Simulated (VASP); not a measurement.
# TiRe (Cmmm) in VASP: single point with r2SCAN

Aim: the single point of TiRe with r2SCAN.

Program: VASP 6.6.1. These are calculated values, not measurements. Logs are shortened: lines on timing, memory, paths and dates and some standing lists are left out, and cuts for length are marked.

## 1. The cell of the first run

Symmetry: Cmmm, No. 65, orthorhombic system. Conventional cell: a = 4.244 Å, b = 4.575 Å, c = 3.118 Å, α = 90.00°, β = 90.00°, γ = 90.00°. Within 3.5 Å of Ti (site symmetry mmm) lie 8 Re at 2.63 to 2.77 Å and 6 Ti at 3.12 Å. Re (site symmetry mmm) has 8 Ti at 2.63 to 2.77 Å and 6 Re at 3.12 Å within 3.5 Å.

## 2. Single point, r2SCAN (strain -0.0750 x Voigt [0, 0, 0, 0, 1, 0])

POSCAR

```
TiRe
1.0
    3.1180000000      0.0000000000     -0.1169250000
    0.0000000000      3.1180000000      0.0000000000
   -0.1169250000      0.0000000000      3.1180000000
Ti Re
1 1
Direct
    0.5000000000      0.5000000000      0.5000000000
    0.0000000000      0.0000000000      0.0000000000
```

INCAR.step1

```
SYSTEM = TiRe
  ALGO = Normal
  EDIFF = 1E-4
  ENCUT = 520
  GGA = PE
  ISMEAR = 0
  LASPH = .TRUE.
  LCHARG = .FALSE.
  LREAL = .FALSE.
  LWAVE = .TRUE.
  NBANDS = 16
  NELM = 80
  PREC = Accurate
  SIGMA = 0.15
```

INCAR.step2

```
SYSTEM = TiRe
  ALGO = Normal
  EDIFF = 1E-6
  ENCUT = 520
  ISIF = 2
  ISMEAR = 0
  ISTART = 1
  LASPH = .TRUE.
  LCHARG = .FALSE.
  LMIXTAU = .TRUE.
  LREAL = .FALSE.
  LWAVE = .FALSE.
  METAGGA = R2SCAN
  NBANDS = 16
  NELM = 80
  PREC = Accurate
  SIGMA = 0.15
```

KPOINTS

```
k-points
0
G
  16 16 16
  0 0 0
```

Potentials or basis: VASP PAW PBE potentials, release 64 (Ti_sv, Re).

Launch:

```bash
$ cat potpaw_PBE.64/Ti_sv/POTCAR potpaw_PBE.64/Re/POTCAR > POTCAR
$ cp INCAR.step1 INCAR
$ mpirun -np 1 vasp_std > vasp.out
$ cp INCAR.step2 INCAR
$ mpirun -np 1 vasp_std > vasp.out
```

OUTCAR:

```text
SYSTEM = TiRe
   EDIFF = 1E-6
   ENCUT = 520
   ISIF = 2
   ISMEAR = 0
   ISTART = 1
   LASPH = .TRUE.
   LREAL = .FALSE.
   METAGGA = R2SCAN
   NELM = 80
   PREC = Accurate

 ion  position               nearest neighbor table
   1  0.500  0.500  0.500-   2 2.63   2 2.63   2 2.63   2 2.63   2 2.77   2 2.77   2 2.77   2 2.77

   2  0.000  0.000  0.000-   1 2.63   1 2.63   1 2.63   1 2.63   1 2.77   1 2.77   1 2.77   1 2.77

  LATTYP: Found a base centered orthorhombic cell.
 ALAT       =     4.2441609667
 B/A-ratio  =     1.0779220779
 C/A-ratio  =     0.7346563960

  Lattice vectors:

 A1 = (  -0.1169250000,   0.0000000000,   3.1180000000)
 A2 = (   3.1180000000,   0.0000000000,  -0.1169250000)
 A3 = (   0.0000000000,   3.1180000000,   0.0000000000)

Analysis of symmetry for initial positions (statically):
=====================================================================
 Subroutine PRICEL returns:
 Original cell was already a primitive cell.

 Routine SETGRP: Setting up the symmetry group for a
 base centered orthorhombic supercell.

 Subroutine GETGRP returns: Found  8 space group operations
 (whereof  8 operations were pure point group operations)
 out of a pool of  8 trial point group operations.

The static configuration has the point symmetry D_2h.

Analysis of symmetry for dynamics (positions and initial velocities):
=====================================================================
 Subroutine PRICEL returns:
 Original cell was already a primitive cell.

 Routine SETGRP: Setting up the symmetry group for a
 base centered orthorhombic supercell.

 Subroutine GETGRP returns: Found  8 space group operations
 (whereof  8 operations were pure point group operations)
 out of a pool of  8 trial point group operations.

The dynamic configuration has the point symmetry D_2h.

 Subroutine INISYM returns: Found  8 space group operations
 (whereof  8 operations are pure point group operations),
 and found     1 'primitive' translations

----------------------------------------------------------------------------------------

                                     Primitive cell

  volume of cell :      30.2703

  direct lattice vectors                    reciprocal lattice vectors
     3.118000000  0.000000000 -0.116925000     0.321170055  0.000000000  0.012043877
     0.000000000  3.118000000  0.000000000     0.000000000  0.320718409  0.000000000
    -0.116925000  0.000000000  3.118000000     0.012043877  0.000000000  0.321170055

  length of vectors
     3.120191574  3.118000000  3.120191574     0.321395798  0.320718409  0.321395798

  position of ions in fractional coordinates (direct lattice)
     0.500000000  0.500000000  0.500000000
     0.000000000  0.000000000  0.000000000

  ion indices of the primitive-cell ions
   primitive index   ion index
                 1           1
                 2           2

----------------------------------------------------------------------------------------

 KPOINTS: k-points

Automatic generation of k-mesh.
 Grid dimensions read from file:
 generate k-points for:   16   16   16

 Generating k-lattice:

  Cartesian coordinates                     Fractional coordinates (reciprocal lattice)
     0.020073128  0.000000000  0.000752742     0.062500000  0.000000000 -0.000000000
     0.000000000  0.020044901  0.000000000     0.000000000  0.062500000  0.000000000
     0.000752742  0.000000000  0.020073128    -0.000000000  0.000000000  0.062500000

  Length of vectors
     0.020087237  0.020044901  0.020087237

  Shift w.r.t. Gamma in fractional coordinates (k-lattice)
     0.000000000  0.000000000  0.000000000

 Subroutine IBZKPT returns following result:
 ===========================================

 Found    657 irreducible k-points:

 Following reciprocal coordinates:
            Coordinates               Weight
  0.000000  0.000000  0.000000      1.000000
  0.062500  0.000000  0.000000      4.000000
  0.125000  0.000000  0.000000      4.000000
  0.187500  0.000000  0.000000      4.000000
  0.250000  0.000000  0.000000      4.000000
  0.312500  0.000000  0.000000      4.000000
[... 16 lines left out ...]
  0.250000  0.125000  0.000000      8.000000
  0.312500  0.125000  0.000000      8.000000
 [... further k-points ...]
   k-points           NKPTS =    657   k-points in BZ     NKDIM =    657   number of bands    NBANDS=     16
   number of dos      NEDOS =    301   number of ions     NIONS =      2
   total plane-waves  NPLWV =  13824
   dimension x,y,z NGX =    24 NGY =   24 NGZ =   24
   dimension x,y,z NGXF=    48 NGYF=   48 NGZF=   48
   ions per type =               1   1
   NGX,Y,Z   is equivalent  to a cutoff of  12.79, 12.80, 12.79 a.u.
   NGXF,Y,Z  is equivalent  to a cutoff of  25.57, 25.59, 25.57 a.u.
 SYSTEM =  TiRe
   PREC   = accura    normal or accurate (medium, high low for compatibility)
   ISTART =      1    job   : 0-new  1-cont  2-samecut
   ICHARG =      0    charge: 1-file 2-atom 10-const
   ISPIN  =      1    spin polarized calculation?
   LNONCOLLINEAR =      F non collinear calculations
   LSORBIT =      F    spin-orbit coupling
   LASPH  =      T    aspherical Exc in radial PAW
   ENCUT  =  520.0 eV  38.22 Ry    6.18 a.u.   5.80  5.80  5.80*2*pi/ulx,y,z
   NELM   =     80;   NELMIN=  2; NELMDL=  0     # of ELM steps
   EDIFF  = 0.1E-05   stopping-criterion for ELM
   LREAL  =      F    real-space projection
   EDIFFG = 0.1E-04   stopping-criterion for IOM
   NSW    =      0    number of steps for IOM
   IBRION =     -1    ionic relax: 0-MD 1-quasi-New 2-CG
   NFREE  =      0    steps in history (QN), initial steepest desc. (CG)
   ISIF   =      2    stress and relaxation
   ISYM   =      2    0-nonsym 1-usesym 2-fastsym
   POTIM  = 0.5000    time-step for ionic-motion
   TEBEG  =    0.0;   TEEND  =   0.0 temperature during run
   PSTRESS=    0.0 pullay stress
   NELECT =      19.0000    total number of electrons
   NUPDOWN=      -1.0000    fix difference up-down
   EMIN   =  10.00;   EMAX   =-10.00  energy-range for DOS
   EFERMI =   0.00;   METHOD = LEGACY
   ISMEAR =     0;   SIGMA  =   0.15  broadening in eV -4-tet -1-fermi 0-gaus
   EFERMI_NEDOS =   21; number of points for ismear=-14 and -15
   IALGO  =     38    algorithm
   IMIX   =      4    mixing-type and parameters
     AMIX     =   0.40;   BMIX     =  1.00
     AMIX_MAG =   1.60;   BMIX_MAG =  1.00
  volume/ion in A,a.u.               =      15.14       102.14
  Fermi-wavevector in a.u.,A,eV,Ry     =   1.401695  2.648820 26.732045  1.964750
  Thomas-Fermi vector in A             =   2.524531
   LORBIT       =      0    0 simple, 1 ext, 2 COOP (PROOUT), +10 PAW based schemes
   METAGGA = R2SCAN    functional components
   LHFCALC =     F    Hartree Fock is set to
   AEXX    =    0.0000 exact exchange contribution
   IVDW    =     0    specifies the selected vdW correction
   LEPSILON=     F    determine dielectric tensor
   LRPA    =     F    only Hartree local field effects (RPA)
 non-spin polarized calculation
 Gauss-broadening in eV      SIGMA  =   0.15
  energy-cutoff  :      520.00
  volume of cell :       30.27
 maximum number of plane-waves:       830
   NGX = 11   NGY = 11   NGZ = 11

 number of electron      18.9999999 magnetization

 Free energy of the ion-electron system (eV)
  ---------------------------------------------------
  ext. energy  EPLUGINS =         0.00000000
  ---------------------------------------------------
  free energy    TOTEN  =       -66.26739107 eV

  energy without entropy =      -66.25025384  energy(sigma->0) =      -66.25882246

 E-fermi :   8.0491     XC(G=0): -13.9890

 val. band max:        8.0474474398   @ k =  -0.3125   0.1250   0.1250
 cond. band min:       8.0512970643   @ k =  -0.4375   0.1250   0.3125
 fundamental gap:      0.0038496245
 Fermi energy:         8.0490812161

 k-point     1 :       0.0000    0.0000    0.0000
  band No.  band energies     occupation
      1     -50.3444      2.00000
      2     -25.4774      2.00000
      3     -25.4770      2.00000
      4     -25.4659      2.00000
      5       0.0184      2.00000
      6       3.7458      2.00000
[... 8 lines left out ...]
     15      13.5647      0.00000
     16      17.6835      0.00000

 k-point     2 :       0.0625    0.0000    0.0000
  band No.  band energies     occupation
      1     -50.3435      2.00000
      2     -25.4831      2.00000
      3     -25.4773      2.00000
      4     -25.4687      2.00000
      5       0.1071      2.00000
      6       3.7954      2.00000
[... 8 lines left out ...]
     15      13.3961      0.00000
     16      17.6199      0.00000

 k-point     3 :       0.1250    0.0000    0.0000
  band No.  band energies     occupation
      1     -50.3408      2.00000
      2     -25.5069      2.00000
      3     -25.4770      2.00000
      4     -25.4702      2.00000
      5       0.3676      2.00000
      6       3.9358      2.00000
[... 8 lines left out ...]
     15      13.0370      0.00000
     16      16.9499      0.00000

 k-point     4 :       0.1875    0.0000    0.0000
  band No.  band energies     occupation
      1     -50.3368      2.00000
      2     -25.5445      2.00000
      3     -25.4766      2.00000
      4     -25.4703      2.00000
      5       0.7825      2.00000
      6       4.1581      2.00000
[... 8 lines left out ...]
     15      12.6478      0.00000
     16      15.9390      0.00000

 k-point     5 :       0.2500    0.0000    0.0000
  band No.  band energies     occupation
      1     -50.3320      2.00000
      2     -25.5890      2.00000
      3     -25.4761      2.00000
      4     -25.4701      2.00000
      5       1.3209      2.00000
      6       4.4541      2.00000
[... 8 lines left out ...]
     15      12.2467      0.00000
     16      14.8723      0.00000

 k-point     6 :       0.3125    0.0000    0.0000
  band No.  band energies     occupation
      1     -50.3273      2.00000
      2     -25.6332      2.00000
      3     -25.4756      2.00000
      4     -25.4698      2.00000
      5       1.9347      2.00000
      6       4.8076      2.00000
[... 8 lines left out ...]
     15      11.8835      0.00000
     16      13.9137      0.00000

 k-point     7 :       0.3750    0.0000    0.0000
  band No.  band energies     occupation
      1     -50.3233      2.00000
      2     -25.6705      2.00000
      3     -25.4751      2.00000
      4     -25.4696      2.00000
      5       2.5480      2.00000
      6       5.1834      2.00000
[... 8 lines left out ...]
     15      11.9628      0.00000
     16      13.2028      0.00000

 k-point     8 :       0.4375    0.0000    0.0000
  band No.  band energies     occupation
      1     -50.3206      2.00000
      2     -25.6953      2.00000
      3     -25.4749      2.00000
      4     -25.4694      2.00000
      5       3.0392      2.00000
      6       5.3088      2.00000
[... 8 lines left out ...]
     15      11.9307      0.00000
     16      12.8422      0.00000

 k-point     9 :       0.5000    0.0000    0.0000
  band No.  band energies     occupation
      1     -50.3196      2.00000
      2     -25.7040      2.00000
      3     -25.4748      2.00000
      4     -25.4693      2.00000
      5       3.2371      2.00000
      6       5.3243      2.00000
[... 8 lines left out ...]
     15      11.8851      0.00000
     16      12.7565      0.00000
[... 172 lines left out ...]
 k-point    19 :       0.0000    0.1250    0.0000
  band No.  band energies     occupation
      1     -50.3408      2.00000
      2     -25.5122      2.00000
      3     -25.4780      2.00000
      4     -25.4642      2.00000
      5       0.3661      2.00000
      6       3.9927      2.00000
[... 8 lines left out ...]
     15      12.7400      0.00000
     16      16.8966      0.00000

 k-point    20 :       0.0625    0.1250    0.0000
  band No.  band energies     occupation
      1     -50.3399      2.00000
      2     -25.5123      2.00000
      3     -25.4830      2.00000
      4     -25.4671      2.00000
      5       0.4513      2.00000
      6       4.0387      2.00000
[... 8 lines left out ...]
     15      12.9768      0.00000
     16      17.1643      0.00000

 k-point    21 :       0.1250    0.1250    0.0000
  band No.  band energies     occupation
      1     -50.3374      2.00000
      2     -25.5154      2.00000
      3     -25.5009      2.00000
      4     -25.4690      2.00000
      5       0.7006      2.00000
      6       4.1590      2.00000
[... 8 lines left out ...]
     15      13.0861      0.00000
     16      17.5280      0.00000

 k-point    22 :       0.1875    0.1250    0.0000
  band No.  band energies     occupation
      1     -50.3336      2.00000
      2     -25.5439      2.00000
      3     -25.5067      2.00000
      4     -25.4687      2.00000
      5       1.0957      2.00000
      6       4.3502      2.00000
[... 8 lines left out ...]
     15      13.0258      0.00000
     16      16.7353      0.00000

 k-point    23 :       0.2500    0.1250    0.0000
  band No.  band energies     occupation
      1     -50.3292      2.00000
      2     -25.5857      2.00000
      3     -25.5057      2.00000
      4     -25.4679      2.00000
      5       1.6045      2.00000
      6       4.5971      2.00000
[... 8 lines left out ...]
     15      12.8190      0.00000
     16      15.6108      0.00000

 k-point    24 :       0.3125    0.1250    0.0000
  band No.  band energies     occupation
      1     -50.3247      2.00000
      2     -25.6278      2.00000
      3     -25.5041      2.00000
      4     -25.4670      2.00000
      5       2.1795      2.00000
      6       4.8638      2.00000
[... 8 lines left out ...]
     15      12.5081      0.00000
     16      14.5167      0.00000

 [... further k-points ...]

------------------------ aborting loop because EDIFF is reached ----------------------------------------

  FORCE on cell =-STRESS in cart. coord.  units (eV):
  Direction    XX          YY          ZZ          XY          YZ          ZX
  --------------------------------------------------------------------------------------
  -------------------------------------------------------------------------------------
  Total       -0.2970744     -0.3796501     -0.2970744      0.0000000      0.0000000      1.0535687
  in kB      -15.7238380    -20.0944848    -15.7238380      0.0000000      0.0000000     55.7643022
  external PRESSURE =     -17.1807203 kB  Pullay stress =       0.0000000 kB

 VOLUME and BASIS-vectors are now :
 -----------------------------------------------------------------------------
  energy-cutoff  :      520.00
  volume of cell :       30.27
      direct lattice vectors                 reciprocal lattice vectors
     3.118000000  0.000000000 -0.116925000     0.321170055  0.000000000  0.012043877
     0.000000000  3.118000000  0.000000000     0.000000000  0.320718409  0.000000000
    -0.116925000  0.000000000  3.118000000     0.012043877  0.000000000  0.321170055

 POSITION                                       TOTAL-FORCE (eV/Angst)
 -----------------------------------------------------------------------------------
      1.50054      1.55900      1.50054         0.000000      0.000000      0.000000
      0.00000      0.00000      0.00000        -0.000000      0.000000      0.000000
 -----------------------------------------------------------------------------------
    total drift:                                0.000000      0.000000     -0.000000

  FREE ENERGIE OF THE ION-ELECTRON SYSTEM (eV)
  ---------------------------------------------------
  free  energy   TOTEN  =       -66.2673910734 eV

  energy  without entropy=      -66.2502538442  energy(sigma->0) =      -66.25882246
```

Wall time 8.3 min (1 thread of Intel Xeon Platinum 8488C (Sapphire Rapids), shared host); peak memory 0.44 GiB.

What came out:

```
Free energy            : -66.2674 eV
Pressure               : -1.7 GPa
Band gap on the k mesh : zero (an odd number of electrons rules out a gap without spin polarisation)
```

Stress tensor (GPa, compression positive):
```
-1.57  0.00  5.58
 0.00 -2.01  0.00
 5.58  0.00 -1.57
```

Levels at points of the mesh, in eV from the Fermi level:
```csv
k point,band 7,band 8,band 9,band 10,band 11,band 12,band 13,band 14
"(0.00, 0.00, 0.00)",-4.23,-0.56,-0.13,0.54,3.26,3.38,4.44,4.92
"(0.50, 0.00, 0.00)",-2.40,-0.30,-0.25,0.07,1.51,1.59,1.64,2.90
"(0.00, 0.50, 0.00)",-2.35,-0.33,-0.25,0.12,1.47,1.56,1.64,2.86
"(0.50, 0.50, 0.00)",-2.07,-2.07,1.57,1.57,2.75,3.22,3.44,4.04
"(0.50, 0.00, 0.50)",-2.24,-1.89,0.92,2.27,2.60,3.01,3.60,4.22
"(0.50, 0.50, 0.50)",-2.47,-0.93,-0.68,-0.43,3.32,3.34,4.10,4.11
```

Caveat: the cell differs from its parent crystal (strain -0.0750 x Voigt [0, 0, 0, 0, 1, 0]); the PAW data sets were made with another functional, which shifts forces and pressure a little; spin-orbit coupling is left out, which moves the levels of the heavy elements.
